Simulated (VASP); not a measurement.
# SiAgSbS3 (Imm2) in VASP: a series of runs

The runs below take SiAgSbS3 through single point, with PBE.

Program: VASP 6.6.1. These are calculated values, not measurements. Logs are shortened: lines on timing, memory, paths and dates and some standing lists are left out, and cuts for length are marked.

## (1) The cell of the first run

The structure is orthorhombic, space group Imm2 (No. 44). Conventional cell: a = 4.032 Å, b = 5.731 Å, c = 12.146 Å, α = 90.00°, β = 90.00°, γ = 90.00°. Ag (site symmetry mm2) is surrounded by 6 S at 2.80 to 2.89 Å. Sb (site symmetry mm2) is surrounded by 6 S at 2.73 to 2.87 Å. Si (site symmetry mm2) has 6 S at 2.87 to 3.01 Å as nearest neighbours. Around S (site symmetry mm2) lie 2 Sb at 2.73 Å and 2 Ag at 2.87 Å and 2 Si at 3.01 Å. S (site symmetry mm2) has 2 Sb at 2.81 Å and 2 Si at 2.87 Å and 2 Ag at 2.89 Å as nearest neighbours. S (site symmetry mm2) has 2 Ag at 2.80 Å and 2 Sb at 2.87 Å and 2 Si at 2.91 Å as nearest neighbours.

The cell comes from a database or a generator and needn't be the stable form of this composition.

## (2) Single point, PBE (Pb replaced by Si, lengths x 0.972, strained and moved within the space group)

INCAR reads:

```
ALGO     = Normal         # electronic algorithm
EDIFF    = 1E-6           # SCF threshold, eV
ENCUT    = 520            # plane-wave cutoff, eV
GGA      = PE             # functional
ISIF     = 2              # what is computed and relaxed
ISMEAR   = 0              # smearing method
LASPH    = T              # aspherical terms in the spheres
LCHARG   = F              # write CHGCAR
LREAL    = F              # projectors in reciprocal space
LWAVE    = F              # write WAVECAR
NBANDS   = 28             # bands
NELM     = 100            # most SCF steps
PREC     = Accurate       # precision mode
SIGMA    = 0.1            # smearing width, eV
```

KPOINTS reads:

```
k-points
0
Gamma
  6 6 6
```

POSCAR reads:

```
SiAgSbS3
1.0
   -2.0159634066      2.8656237739      6.0728542640
    2.0159634066     -2.8656237739      6.0728542640
    2.0159634066      2.8656237739     -6.0728542640
Ag Sb Si S
1 1 1 3
Direct
    0.9991210000      0.9991210000      0.0000000000
    0.6670610000      0.6670610000      0.0000000000
    0.3312340000      0.3312340000      0.0000000000
    0.5153620000      0.0153620000      0.5000000000
    0.8282440000      0.3282440000      0.5000000000
    0.1589790000      0.6589790000      0.5000000000
```

Potentials or basis: VASP PAW PBE potentials, release 64 (Ag, Sb, Si, S).

Launch:

```console
> cat potpaw_PBE.64/Ag/POTCAR potpaw_PBE.64/Sb/POTCAR potpaw_PBE.64/Si/POTCAR potpaw_PBE.64/S/POTCAR > POTCAR
> mpirun -np 1 vasp_std > vasp.out
```

OUTCAR:

```text
EDIFF = 1E-6
   ENCUT = 520
   GGA = PE
   ISIF = 2
   ISMEAR = 0
   LASPH = T
   LREAL = F
   NELM = 100
   PREC = Accurate

 ion  position               nearest neighbor table
   1  0.999  0.999  0.000-   6 2.80   6 2.80   4 2.87   4 2.87   5 2.89   5 2.89
   2  0.667  0.667  0.000-   4 2.73   4 2.73   5 2.81   5 2.81   6 2.87   6 2.87
   3  0.331  0.331  0.000-   5 2.87   5 2.87   6 2.91   6 2.91
   4  0.515  0.015  0.500-   2 2.73   2 2.73   1 2.87   1 2.87
   5  0.828  0.328  0.500-   2 2.81   2 2.81   3 2.87   3 2.87   1 2.89   1 2.89
   6  0.159  0.659  0.500-   1 2.80   1 2.80   2 2.87   2 2.87   3 2.91   3 2.91

  LATTYP: Found a body centered orthorhombic cell.
 ALAT       =     4.0319268132
 B/A-ratio  =     1.4214661658
 C/A-ratio  =     3.0123831832

  Lattice vectors:

 A1 = (  -2.0159634066,   2.8656237739,   6.0728542640)
 A2 = (   2.0159634066,  -2.8656237739,   6.0728542640)
 A3 = (   2.0159634066,   2.8656237739,  -6.0728542640)

Analysis of symmetry for initial positions (statically):
=====================================================================
 Subroutine PRICEL returns:
 Original cell was already a primitive cell.

 Routine SETGRP: Setting up the symmetry group for a
 body centered orthorhombic supercell.

 Subroutine GETGRP returns: Found  4 space group operations
 (whereof  4 operations were pure point group operations)
 out of a pool of  8 trial point group operations.

The static configuration has the point symmetry C_2v.

Analysis of symmetry for dynamics (positions and initial velocities):
=====================================================================
 Subroutine PRICEL returns:
 Original cell was already a primitive cell.

 Routine SETGRP: Setting up the symmetry group for a
 body centered orthorhombic supercell.

 Subroutine GETGRP returns: Found  4 space group operations
 (whereof  4 operations were pure point group operations)
 out of a pool of  8 trial point group operations.

The dynamic configuration has the point symmetry C_2v.

 Subroutine INISYM returns: Found  4 space group operations
 (whereof  4 operations are pure point group operations),
 and found     1 'primitive' translations

----------------------------------------------------------------------------------------

                                     Primitive cell

  volume of cell :     140.3313

  direct lattice vectors                    reciprocal lattice vectors
    -2.015963407  2.865623774  6.072854264     0.000000000  0.174482081  0.082333608
     2.015963407 -2.865623774  6.072854264     0.248020375  0.000000000  0.082333608
     2.015963407  2.865623774 -6.072854264     0.248020375  0.174482081  0.000000000

  length of vectors
     7.011095990  7.011095990  7.011095990     0.192932163  0.261329159  0.303245945

  position of ions in fractional coordinates (direct lattice)
     0.999121000  0.999121000  0.000000000
     0.667061000  0.667061000  0.000000000
     0.331234000  0.331234000  0.000000000
     0.515362000  0.015362000  0.500000000
     0.828244000  0.328244000  0.500000000
     0.158979000  0.658979000  0.500000000

  ion indices of the primitive-cell ions
   primitive index   ion index
                 1           1
                 2           2
                 3           3
                 4           4
                 5           5
                 6           6

----------------------------------------------------------------------------------------

 KPOINTS: k-points

Automatic generation of k-mesh.
 Grid dimensions read from file:
 generate k-points for:    6    6    6

 Generating k-lattice:

  Cartesian coordinates                     Fractional coordinates (reciprocal lattice)
     0.000000000  0.029080347  0.013722268     0.166666667 -0.000000000  0.000000000
     0.041336729  0.000000000  0.013722268    -0.000000000  0.166666667  0.000000000
     0.041336729  0.029080347  0.000000000     0.000000000  0.000000000  0.166666667

  Length of vectors
     0.032155361  0.043554860  0.050540991

  Shift w.r.t. Gamma in fractional coordinates (k-lattice)
     0.000000000  0.000000000  0.000000000

 Subroutine IBZKPT returns following result:
 ===========================================

 Found     46 irreducible k-points:

 Following reciprocal coordinates:
            Coordinates               Weight
  0.000000  0.000000  0.000000      1.000000
  0.166667 -0.000000  0.000000      4.000000
  0.333333 -0.000000  0.000000      4.000000
  0.500000  0.000000  0.000000      2.000000
  0.000000  0.166667 -0.000000      4.000000
  0.166667  0.166667  0.000000      8.000000
[... 16 lines left out ...]
 -0.166667  0.166667  0.166667      2.000000
  0.166667  0.333333  0.166667      4.000000
 [... further k-points ...]
   k-points           NKPTS =     46   k-points in BZ     NKDIM =     46   number of bands    NBANDS=     28
   number of dos      NEDOS =    301   number of ions     NIONS =      6
   total plane-waves  NPLWV = 157464
   dimension x,y,z NGX =    54 NGY =   54 NGZ =   54
   dimension x,y,z NGXF=   108 NGYF=  108 NGZF=  108
   ions per type =               1   1   1   3
   NGX,Y,Z   is equivalent  to a cutoff of  12.80, 12.80, 12.80 a.u.
   NGXF,Y,Z  is equivalent  to a cutoff of  25.61, 25.61, 25.61 a.u.
 SYSTEM =  unknown system
   PREC   = accura    normal or accurate (medium, high low for compatibility)
   ISTART =      0    job   : 0-new  1-cont  2-samecut
   ICHARG =      2    charge: 1-file 2-atom 10-const
   ISPIN  =      1    spin polarized calculation?
   LNONCOLLINEAR =      F non collinear calculations
   LSORBIT =      F    spin-orbit coupling
   LASPH  =      T    aspherical Exc in radial PAW
   ENCUT  =  520.0 eV  38.22 Ry    6.18 a.u.  13.04 13.04 13.04*2*pi/ulx,y,z
   NELM   =    100;   NELMIN=  2; NELMDL= -5     # of ELM steps
   EDIFF  = 0.1E-05   stopping-criterion for ELM
   LREAL  =      F    real-space projection
   EDIFFG = 0.1E-04   stopping-criterion for IOM
   NSW    =      0    number of steps for IOM
   IBRION =     -1    ionic relax: 0-MD 1-quasi-New 2-CG
   NFREE  =      0    steps in history (QN), initial steepest desc. (CG)
   ISIF   =      2    stress and relaxation
   ISYM   =      2    0-nonsym 1-usesym 2-fastsym
   POTIM  = 0.5000    time-step for ionic-motion
   TEBEG  =    0.0;   TEEND  =   0.0 temperature during run
   PSTRESS=    0.0 pullay stress
   NELECT =      38.0000    total number of electrons
   NUPDOWN=      -1.0000    fix difference up-down
   EMIN   =  10.00;   EMAX   =-10.00  energy-range for DOS
   EFERMI =   0.00;   METHOD = LEGACY
   ISMEAR =     0;   SIGMA  =   0.10  broadening in eV -4-tet -1-fermi 0-gaus
   EFERMI_NEDOS =   21; number of points for ismear=-14 and -15
   IALGO  =     38    algorithm
   IMIX   =      4    mixing-type and parameters
     AMIX     =   0.40;   BMIX     =  1.00
     AMIX_MAG =   1.60;   BMIX_MAG =  1.00
  volume/ion in A,a.u.               =      23.39       157.83
  Fermi-wavevector in a.u.,A,eV,Ry     =   1.059135  2.001474 15.262553  1.121766
  Thomas-Fermi vector in A             =   2.194469
   LORBIT       =      0    0 simple, 1 ext, 2 COOP (PROOUT), +10 PAW based schemes
   GGA     = PE    functional components
   LHFCALC =     F    Hartree Fock is set to
   AEXX    =    0.0000 exact exchange contribution
   IVDW    =     0    specifies the selected vdW correction
   LEPSILON=     F    determine dielectric tensor
   LRPA    =     F    only Hartree local field effects (RPA)
 non-spin polarized calculation
 Gauss-broadening in eV      SIGMA  =   0.10
  energy-cutoff  :      520.00
  volume of cell :      140.33
 maximum number of plane-waves:      3810
 NGX is ok and might be reduce to    54
   NGX = 27   NGY = 27   NGZ = 27

 number of electron      38.0000001 magnetization

 Free energy of the ion-electron system (eV)
  ---------------------------------------------------
  ext. energy  EPLUGINS =         0.00000000
  ---------------------------------------------------
  free energy    TOTEN  =       -24.27362075 eV

  energy without entropy =      -24.27205607  energy(sigma->0) =      -24.27283841

 E-fermi :   5.0460     XC(G=0):  -9.5717

 val. band max:        5.0450819267   @ k =   0.5000   0.5000   0.0000
 cond. band min:       5.0892769126   @ k =   0.3333   0.3333   0.1667
 fundamental gap:      0.0441949859
 Fermi energy:         5.0459544220

 k-point     1 :       0.0000    0.0000    0.0000
  band No.  band energies     occupation
      1      -8.7313      2.00000
      2      -7.3109      2.00000
      3      -7.1213      2.00000
      4      -3.4213      2.00000
      5      -1.4115      2.00000
      6      -0.3139      2.00000
[... 20 lines left out ...]
     27      10.8030      0.00000
     28      11.3117      0.00000

 k-point     2 :       0.1667   -0.0000    0.0000
  band No.  band energies     occupation
      1      -8.6452      2.00000
      2      -7.3438      2.00000
      3      -7.1976      2.00000
      4      -3.5484      2.00000
      5      -1.6359      2.00000
      6       0.1485      2.00000
[... 20 lines left out ...]
     27      10.4540      0.00000
     28      11.4017      0.00000

 k-point     3 :       0.3333   -0.0000    0.0000
  band No.  band energies     occupation
      1      -8.4160      2.00000
      2      -7.4672      2.00000
      3      -7.3641      2.00000
      4      -3.6926      2.00000
      5      -1.9910      2.00000
      6       0.7264      2.00000
[... 20 lines left out ...]
     27      10.0525      0.00000
     28      11.4102      0.00000

 k-point     4 :       0.5000    0.0000    0.0000
  band No.  band energies     occupation
      1      -8.2261      2.00000
      2      -7.6586      2.00000
      3      -7.3992      2.00000
      4      -3.7255      2.00000
      5      -2.1418      2.00000
      6       0.6096      2.00000
[... 20 lines left out ...]
     27      10.2794      0.00000
     28      10.7664      0.00000

 k-point     5 :       0.0000    0.1667   -0.0000
  band No.  band energies     occupation
      1      -8.5529      2.00000
      2      -7.2692      2.00000
      3      -7.1195      2.00000
      4      -3.4087      2.00000
      5      -1.4592      2.00000
      6      -0.1708      2.00000
[... 20 lines left out ...]
     27      10.6780      0.00000
     28      10.7873      0.00000

 k-point     6 :       0.1667    0.1667    0.0000
  band No.  band energies     occupation
      1      -8.4472      2.00000
      2      -7.3250      2.00000
      3      -7.1930      2.00000
      4      -3.5383      2.00000
      5      -1.7208      2.00000
      6       0.2603      2.00000
[... 463 lines left out ...]
      5      -2.1975      2.00000
      6       0.1419      2.00000
[... 20 lines left out ...]
     27      10.5559      0.00000
     28      11.1694      0.00000

 k-point    22 :       0.3333    0.1667    0.1667
  band No.  band energies     occupation
      1      -7.6910      2.00000
      2      -7.4072      2.00000
      3      -7.1728      2.00000
      4      -4.3580      2.00000
      5      -2.3532      2.00000
      6       0.2111      2.00000
[... 20 lines left out ...]
     27      10.7707      0.00000
     28      11.0085      0.00000

 k-point    23 :      -0.1667    0.1667    0.1667
  band No.  band energies     occupation
      1      -8.1140      2.00000
      2      -7.1953      2.00000
      3      -7.1206      2.00000
      4      -3.6279      2.00000
      5      -1.5711      2.00000
      6      -0.0804      2.00000
[... 20 lines left out ...]
     27       9.8970      0.00000
     28      10.8594      0.00000

 k-point    24 :       0.1667    0.3333    0.1667
  band No.  band energies     occupation
      1      -7.4565      2.00000
      2      -7.3793      2.00000
      3      -7.0919      2.00000
      4      -4.5447      2.00000
      5      -2.2176      2.00000
      6      -0.0693      2.00000
[... 20 lines left out ...]
     27      10.2956      0.00000
     28      11.0188      0.00000

 [... further k-points ...]
[... 5 lines left out ...]
  --------------------------------------------------------------------------------------
  -------------------------------------------------------------------------------------
  Total       -4.7827797     -6.6500267     -4.8558032      0.0000000      0.0000000      0.0000000
  in kB      -54.6054881    -75.9240394    -55.4392045      0.0000000      0.0000000      0.0000000
  external PRESSURE =     -61.9895774 kB  Pullay stress =       0.0000000 kB

 VOLUME and BASIS-vectors are now :
 -----------------------------------------------------------------------------
  energy-cutoff  :      520.00
  volume of cell :      140.33
      direct lattice vectors                 reciprocal lattice vectors
    -2.015963407  2.865623774  6.072854264     0.000000000  0.174482081  0.082333608
     2.015963407 -2.865623774  6.072854264     0.248020375  0.000000000  0.082333608
     2.015963407  2.865623774 -6.072854264     0.248020375  0.174482081  0.000000000

 POSITION                                       TOTAL-FORCE (eV/Angst)
 -----------------------------------------------------------------------------------
      0.00000      0.00000     12.13503         0.000000      0.000000     -0.083564
      0.00000      0.00000      8.10193         0.000000      0.000000      0.026662
      0.00000      0.00000      4.02307         0.000000      0.000000     -0.443608
      0.00000      2.86562      0.18658         0.000000      0.000000     -0.683431
      0.00000      2.86562      3.98676         0.000000      0.000000      0.103548
      2.01596      0.00000      1.93091        -0.000000     -0.000000      1.080393
 -----------------------------------------------------------------------------------
    total drift:                                0.000000      0.000000      0.000025

  FREE ENERGIE OF THE ION-ELECTRON SYSTEM (eV)
  ---------------------------------------------------
  free  energy   TOTEN  =       -24.2736207529 eV

  energy  without entropy=      -24.2720560662  energy(sigma->0) =      -24.27283841
```

It took 3.7 min on 1 thread of Intel Xeon Platinum 8559C (Emerald Rapids), shared host; peak memory 0.53 GiB.

What came out:

```
Free energy            : -24.2736 eV
Pressure               : -6.2 GPa
Largest force          : 1.080 eV/Å
Band gap on the k mesh : 0.04 eV, indirect (least direct gap 0.22 eV)
```

Forces on the atoms (eV/Å):
```
Ag   0.000  0.000 -0.084
Sb   0.000  0.000  0.027
Si   0.000  0.000 -0.444
S    0.000  0.000 -0.683
S    0.000  0.000  0.104
S    0.000  0.000  1.080
```

Caveat: spin-orbit coupling is left out, which moves the levels of the heavy elements; forces of over 1 eV/Å show positions far from the minimum, so gaps and moduli don't describe the material at rest.

(Continued in part 2 of 2.)
